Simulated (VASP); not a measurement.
# SrIr2 (Fd-3m) in VASP: single point with PBEsol

Aim: the single point of SrIr2 with PBEsol.

Everything below comes from runs of VASP 6.6.1. Logs are shortened: lines on timing, memory, paths and dates and some standing lists are left out, and cuts for length are marked.

### Step 1. The cell of the first run

It takes space group Fd-3m (No. 227, cubic). The conventional cell has a = 7.700 Å, b = 7.700 Å, c = 7.700 Å, α = 90.00°, β = 90.00°, γ = 90.00°. Within 4.2 Å of Sr (site symmetry -43m) lie 12 Ir at 3.19 Å and 4 Sr at 3.33 Å. Within 3.6 Å of Ir (site symmetry -3m) lie 6 Ir at 2.72 Å and 6 Sr at 3.19 Å.

### Step 2. Single point, PBEsol

The input, INCAR:

```
ALGO     = Normal         # electronic algorithm
EDIFF    = 1E-7           # SCF threshold, eV
ENCUT    = 520            # plane-wave cutoff, eV
GGA      = PS             # functional
ISIF     = 2              # what is computed and relaxed
ISMEAR   = 1              # smearing method
LASPH    = T              # aspherical terms in the spheres
LCHARG   = F              # write CHGCAR
LREAL    = F              # projectors in reciprocal space
LWAVE    = F              # write WAVECAR
NBANDS   = 37             # bands
NELM     = 60             # most SCF steps
PREC     = Accurate       # precision mode
SIGMA    = 0.2            # smearing width, eV
```

The input, KPOINTS:

```
k-points
0
Gamma
  5 5 5
```

The input, POSCAR:

```
SrIr2
1.0
    0.0000000000      3.8500000000      3.8500000000
    3.8500000000      0.0000000000      3.8500000000
    3.8500000000      3.8500000000      0.0000000000
Sr Ir
2 4
Direct
    0.0000000000      0.0000000000      0.0000000000
    0.2500000000      0.2500000000      0.2500000000
    0.6250000000      0.6250000000      0.6250000000
    0.1250000000      0.6250000000      0.6250000000
    0.6250000000      0.6250000000      0.1250000000
    0.6250000000      0.1250000000      0.6250000000
```

Potentials or basis: VASP PAW PBE potentials, release 64 (Sr_sv, Ir).

Command:

```sh
cat potpaw_PBE.64/Sr_sv/POTCAR potpaw_PBE.64/Ir/POTCAR > POTCAR
mpirun -np 1 vasp_std > vasp.out
```

OUTCAR:

```text
EDIFF = 1E-7
   ENCUT = 520
   GGA = PS
   ISIF = 2
   ISMEAR = 1
   LASPH = T
   LREAL = F
   NELM = 60
   PREC = Accurate

 ion  position               nearest neighbor table
   1  0.000  0.000  0.000-   3 3.19   5 3.19   6 3.19   3 3.19   4 3.19   5 3.19   3 3.19   4 3.19
                             6 3.19   4 3.19   5 3.19   6 3.19   2 3.33   2 3.33   2 3.33   2 3.33
   2  0.250  0.250  0.250-   4 3.19   5 3.19   6 3.19   3 3.19   4 3.19   6 3.19   3 3.19   4 3.19
                             5 3.19   3 3.19   5 3.19   6 3.19   1 3.33   1 3.33   1 3.33   1 3.33
   3  0.625  0.625  0.625-   4 2.72   5 2.72   6 2.72   5 2.72   6 2.72   4 2.72   1 3.19   2 3.19
                             1 3.19   2 3.19   1 3.19   2 3.19
   4  0.125  0.625  0.625-   3 2.72   5 2.72   6 2.72   3 2.72   5 2.72   6 2.72   2 3.19   1 3.19
                             1 3.19   2 3.19   2 3.19   1 3.19
   5  0.625  0.625  0.125-   3 2.72   3 2.72   4 2.72   6 2.72   6 2.72   4 2.72   1 3.19   2 3.19
                             1 3.19   2 3.19   1 3.19   2 3.19
   6  0.625  0.125  0.625-   3 2.72   5 2.72   3 2.72   4 2.72   5 2.72   4 2.72   2 3.19   1 3.19
                             2 3.19   2 3.19   1 3.19   1 3.19

  LATTYP: Found a face centered cubic cell.
 ALAT       =     7.7000000000

  Lattice vectors:

 A1 = (   0.0000000000,   3.8500000000,   3.8500000000)
 A2 = (   3.8500000000,   0.0000000000,   3.8500000000)
 A3 = (   3.8500000000,   3.8500000000,   0.0000000000)

Analysis of symmetry for initial positions (statically):
=====================================================================
 Subroutine PRICEL returns:
 Original cell was already a primitive cell.

 Routine SETGRP: Setting up the symmetry group for a
 face centered cubic supercell.

 Subroutine GETGRP returns: Found 48 space group operations
 (whereof 24 operations were pure point group operations)
 out of a pool of 48 trial point group operations.

The static configuration has the point symmetry T_d .
 The point group associated with its full space group is O_h .

Analysis of symmetry for dynamics (positions and initial velocities):
=====================================================================
 Subroutine PRICEL returns:
 Original cell was already a primitive cell.

 Routine SETGRP: Setting up the symmetry group for a
 face centered cubic supercell.

 Subroutine GETGRP returns: Found 48 space group operations
 (whereof 24 operations were pure point group operations)
 out of a pool of 48 trial point group operations.

The dynamic configuration has the point symmetry T_d .
 The point group associated with its full space group is O_h .

 Subroutine INISYM returns: Found 48 space group operations
 (whereof 24 operations are pure point group operations),
 and found     1 'primitive' translations

----------------------------------------------------------------------------------------

                                     Primitive cell

  volume of cell :     114.1333

  direct lattice vectors                    reciprocal lattice vectors
     0.000000000  3.850000000  3.850000000    -0.129870130  0.129870130  0.129870130
     3.850000000  0.000000000  3.850000000     0.129870130 -0.129870130  0.129870130
     3.850000000  3.850000000  0.000000000     0.129870130  0.129870130 -0.129870130

  length of vectors
     5.444722215  5.444722215  5.444722215     0.224941663  0.224941663  0.224941663

  position of ions in fractional coordinates (direct lattice)
     0.000000000  0.000000000  0.000000000
     0.250000000  0.250000000  0.250000000
     0.625000000  0.625000000  0.625000000
     0.125000000  0.625000000  0.625000000
     0.625000000  0.625000000  0.125000000
     0.625000000  0.125000000  0.625000000

  ion indices of the primitive-cell ions
   primitive index   ion index
                 1           1
                 2           2
                 3           3
                 4           4
                 5           5
                 6           6

----------------------------------------------------------------------------------------

 KPOINTS: k-points

Automatic generation of k-mesh.
 Grid dimensions read from file:
 generate k-points for:    5    5    5

 Generating k-lattice:

  Cartesian coordinates                     Fractional coordinates (reciprocal lattice)
    -0.025974026  0.025974026  0.025974026     0.200000000  0.000000000  0.000000000
     0.025974026 -0.025974026  0.025974026     0.000000000  0.200000000  0.000000000
     0.025974026  0.025974026 -0.025974026     0.000000000  0.000000000  0.200000000

  Length of vectors
     0.044988333  0.044988333  0.044988333

  Shift w.r.t. Gamma in fractional coordinates (k-lattice)
     0.000000000  0.000000000  0.000000000

 Subroutine IBZKPT returns following result:
 ===========================================

 Found     10 irreducible k-points:

 Following reciprocal coordinates:
            Coordinates               Weight
  0.000000  0.000000  0.000000      1.000000
  0.200000  0.000000  0.000000      8.000000
  0.400000  0.000000  0.000000      8.000000
  0.200000  0.200000  0.000000      6.000000
  0.400000  0.200000  0.000000     24.000000
 -0.400000  0.200000  0.000000     24.000000
 -0.200000  0.200000  0.000000     12.000000
  0.400000  0.400000  0.000000      6.000000
 -0.400000  0.400000  0.000000     12.000000
 -0.400000  0.400000  0.200000     24.000000
   k-points           NKPTS =     10   k-points in BZ     NKDIM =     10   number of bands    NBANDS=     37
   number of dos      NEDOS =    301   number of ions     NIONS =      6
   total plane-waves  NPLWV =  64000
   dimension x,y,z NGX =    40 NGY =   40 NGZ =   40
   dimension x,y,z NGXF=    80 NGYF=   80 NGZF=   80
   ions per type =               2   4
   NGX,Y,Z   is equivalent  to a cutoff of  12.21, 12.21, 12.21 a.u.
   NGXF,Y,Z  is equivalent  to a cutoff of  24.43, 24.43, 24.43 a.u.
 SYSTEM =  unknown system
   PREC   = accura    normal or accurate (medium, high low for compatibility)
   ISTART =      0    job   : 0-new  1-cont  2-samecut
   ICHARG =      2    charge: 1-file 2-atom 10-const
   ISPIN  =      1    spin polarized calculation?
   LNONCOLLINEAR =      F non collinear calculations
   LSORBIT =      F    spin-orbit coupling
   LASPH  =      T    aspherical Exc in radial PAW
   ENCUT  =  520.0 eV  38.22 Ry    6.18 a.u.  10.12 10.12 10.12*2*pi/ulx,y,z
   NELM   =     60;   NELMIN=  2; NELMDL= -5     # of ELM steps
   EDIFF  = 0.1E-06   stopping-criterion for ELM
   LREAL  =      F    real-space projection
   EDIFFG = 0.1E-05   stopping-criterion for IOM
   NSW    =      0    number of steps for IOM
   IBRION =     -1    ionic relax: 0-MD 1-quasi-New 2-CG
   NFREE  =      0    steps in history (QN), initial steepest desc. (CG)
   ISIF   =      2    stress and relaxation
   ISYM   =      2    0-nonsym 1-usesym 2-fastsym
   POTIM  = 0.5000    time-step for ionic-motion
   TEBEG  =    0.0;   TEEND  =   0.0 temperature during run
   PSTRESS=    0.0 pullay stress
   NELECT =      56.0000    total number of electrons
   NUPDOWN=      -1.0000    fix difference up-down
   EMIN   =  10.00;   EMAX   =-10.00  energy-range for DOS
   EFERMI =   0.00;   METHOD = LEGACY
   ISMEAR =     1;   SIGMA  =   0.20  broadening in eV -4-tet -1-fermi 0-gaus
   EFERMI_NEDOS =   21; number of points for ismear=-14 and -15
   IALGO  =     38    algorithm
   IMIX   =      4    mixing-type and parameters
     AMIX     =   0.40;   BMIX     =  1.00
     AMIX_MAG =   1.60;   BMIX_MAG =  1.00
  volume/ion in A,a.u.               =      19.02       128.37
  Fermi-wavevector in a.u.,A,eV,Ry     =   1.291220  2.440051 22.684287  1.667248
  Thomas-Fermi vector in A             =   2.423003
   LORBIT       =      0    0 simple, 1 ext, 2 COOP (PROOUT), +10 PAW based schemes
   GGA     = PS    functional components
   LHFCALC =     F    Hartree Fock is set to
   AEXX    =    0.0000 exact exchange contribution
   IVDW    =     0    specifies the selected vdW correction
   LEPSILON=     F    determine dielectric tensor
   LRPA    =     F    only Hartree local field effects (RPA)
 non-spin polarized calculation
 Methfessel and Paxton  Order N= 1 SIGMA  =   0.20
  energy-cutoff  :      520.00
  volume of cell :      114.13
 maximum number of plane-waves:      3119
   NGX = 21   NGY = 21   NGZ = 21

 number of electron      56.0000000 magnetization

 Free energy of the ion-electron system (eV)
  ---------------------------------------------------
  ext. energy  EPLUGINS =         0.00000000
  ---------------------------------------------------
  free energy    TOTEN  =       -44.29746180 eV

  energy without entropy =      -44.28875203  energy(sigma->0) =      -44.29455855

 E-fermi :   5.8543     XC(G=0): -12.0071

 val. band max:        5.7939848181   @ k =  -0.4000   0.4000   0.0000
 cond. band min:       5.8857909758   @ k =   0.4000   0.4000   0.0000
 fundamental gap:      0.0918061576
 Fermi energy:         5.8543455730

 k-point     1 :       0.0000    0.0000    0.0000
  band No.  band energies     occupation
      1     -28.0661      2.00000
      2     -27.8511      2.00000
      3     -10.4938      2.00000
      4     -10.4938      2.00000
      5     -10.4938      2.00000
      6      -9.9466      2.00000
[... 29 lines left out ...]
     36      10.5042      0.00000
     37      10.5042      0.00000

 k-point     2 :       0.2000    0.0000    0.0000
  band No.  band energies     occupation
      1     -28.0505      2.00000
      2     -27.8664      2.00000
      3     -10.5089      2.00000
      4     -10.5089      2.00000
      5     -10.4917      2.00000
      6      -9.9736      2.00000
[... 29 lines left out ...]
     36      10.2192      0.00000
     37      10.2192      0.00000
[... 278 lines left out ...]
     36      10.5840      0.00000
     37      10.6505      0.00000

 k-point    10 :      -0.4000    0.4000    0.2000
  band No.  band energies     occupation
      1     -27.9843      2.00000
      2     -27.9318      2.00000
      3     -10.6501      2.00000
      4     -10.6005      2.00000
      5     -10.3067      2.00000
      6     -10.1467      2.00000
[... 29 lines left out ...]
     36      10.0970      0.00000
     37      10.8078      0.00000

------------------------ aborting loop because EDIFF is reached ----------------------------------------

  FORCE on cell =-STRESS in cart. coord.  units (eV):
  Direction    XX          YY          ZZ          XY          YZ          ZX
  --------------------------------------------------------------------------------------
  -------------------------------------------------------------------------------------
  Total       -2.2731765     -2.2731765     -2.2731765     -0.0000000      0.0000000      0.0000000
  in kB      -31.9103492    -31.9103492    -31.9103492     -0.0000000      0.0000000      0.0000000
  external PRESSURE =     -31.9103492 kB  Pullay stress =       0.0000000 kB

 VOLUME and BASIS-vectors are now :
 -----------------------------------------------------------------------------
  energy-cutoff  :      520.00
  volume of cell :      114.13
      direct lattice vectors                 reciprocal lattice vectors
     0.000000000  3.850000000  3.850000000    -0.129870130  0.129870130  0.129870130
     3.850000000  0.000000000  3.850000000     0.129870130 -0.129870130  0.129870130
     3.850000000  3.850000000  0.000000000     0.129870130  0.129870130 -0.129870130

 POSITION                                       TOTAL-FORCE (eV/Angst)
 -----------------------------------------------------------------------------------
      0.00000      0.00000      0.00000         0.000000      0.000000      0.000000
      1.92500      1.92500      1.92500        -0.000000     -0.000000     -0.000000
      4.81250      4.81250      4.81250         0.000000      0.000000      0.000000
      4.81250      2.88750      2.88750         0.000000      0.000000      0.000000
      2.88750      2.88750      4.81250         0.000000      0.000000     -0.000000
      2.88750      4.81250      2.88750         0.000000      0.000000     -0.000000
 -----------------------------------------------------------------------------------
    total drift:                                0.000000      0.000000      0.000000

  FREE ENERGIE OF THE ION-ELECTRON SYSTEM (eV)
  ---------------------------------------------------
  free  energy   TOTEN  =       -44.2974618015 eV

  energy  without entropy=      -44.2887520322  energy(sigma->0) =      -44.29455855
```

Wall time 96 s (1 thread of Intel Xeon 8259CL, shared host); peak memory 0.26 GiB.

Results:

- Free energy: -44.2975 eV
- Pressure: -3.2 GPa
- Band gap on the k mesh: zero (band 28 reaches 6.73 eV, above the bottom of band 29 at 5.65 eV)

Levels at points of the mesh, in eV from the Fermi level:
```
           k point  band 23  band 24  band 25  band 26  band 27  band 28  band 29  band 30  band 31  band 32
(0.00, 0.00, 0.00)    -0.25    -0.25    -0.17    -0.17     0.88     0.88     1.24     1.38     1.38     1.38
```

Caveat: the PAW data sets were made with another functional, which shifts forces and pressure a little; spin-orbit coupling is left out, which moves the levels of the heavy elements.
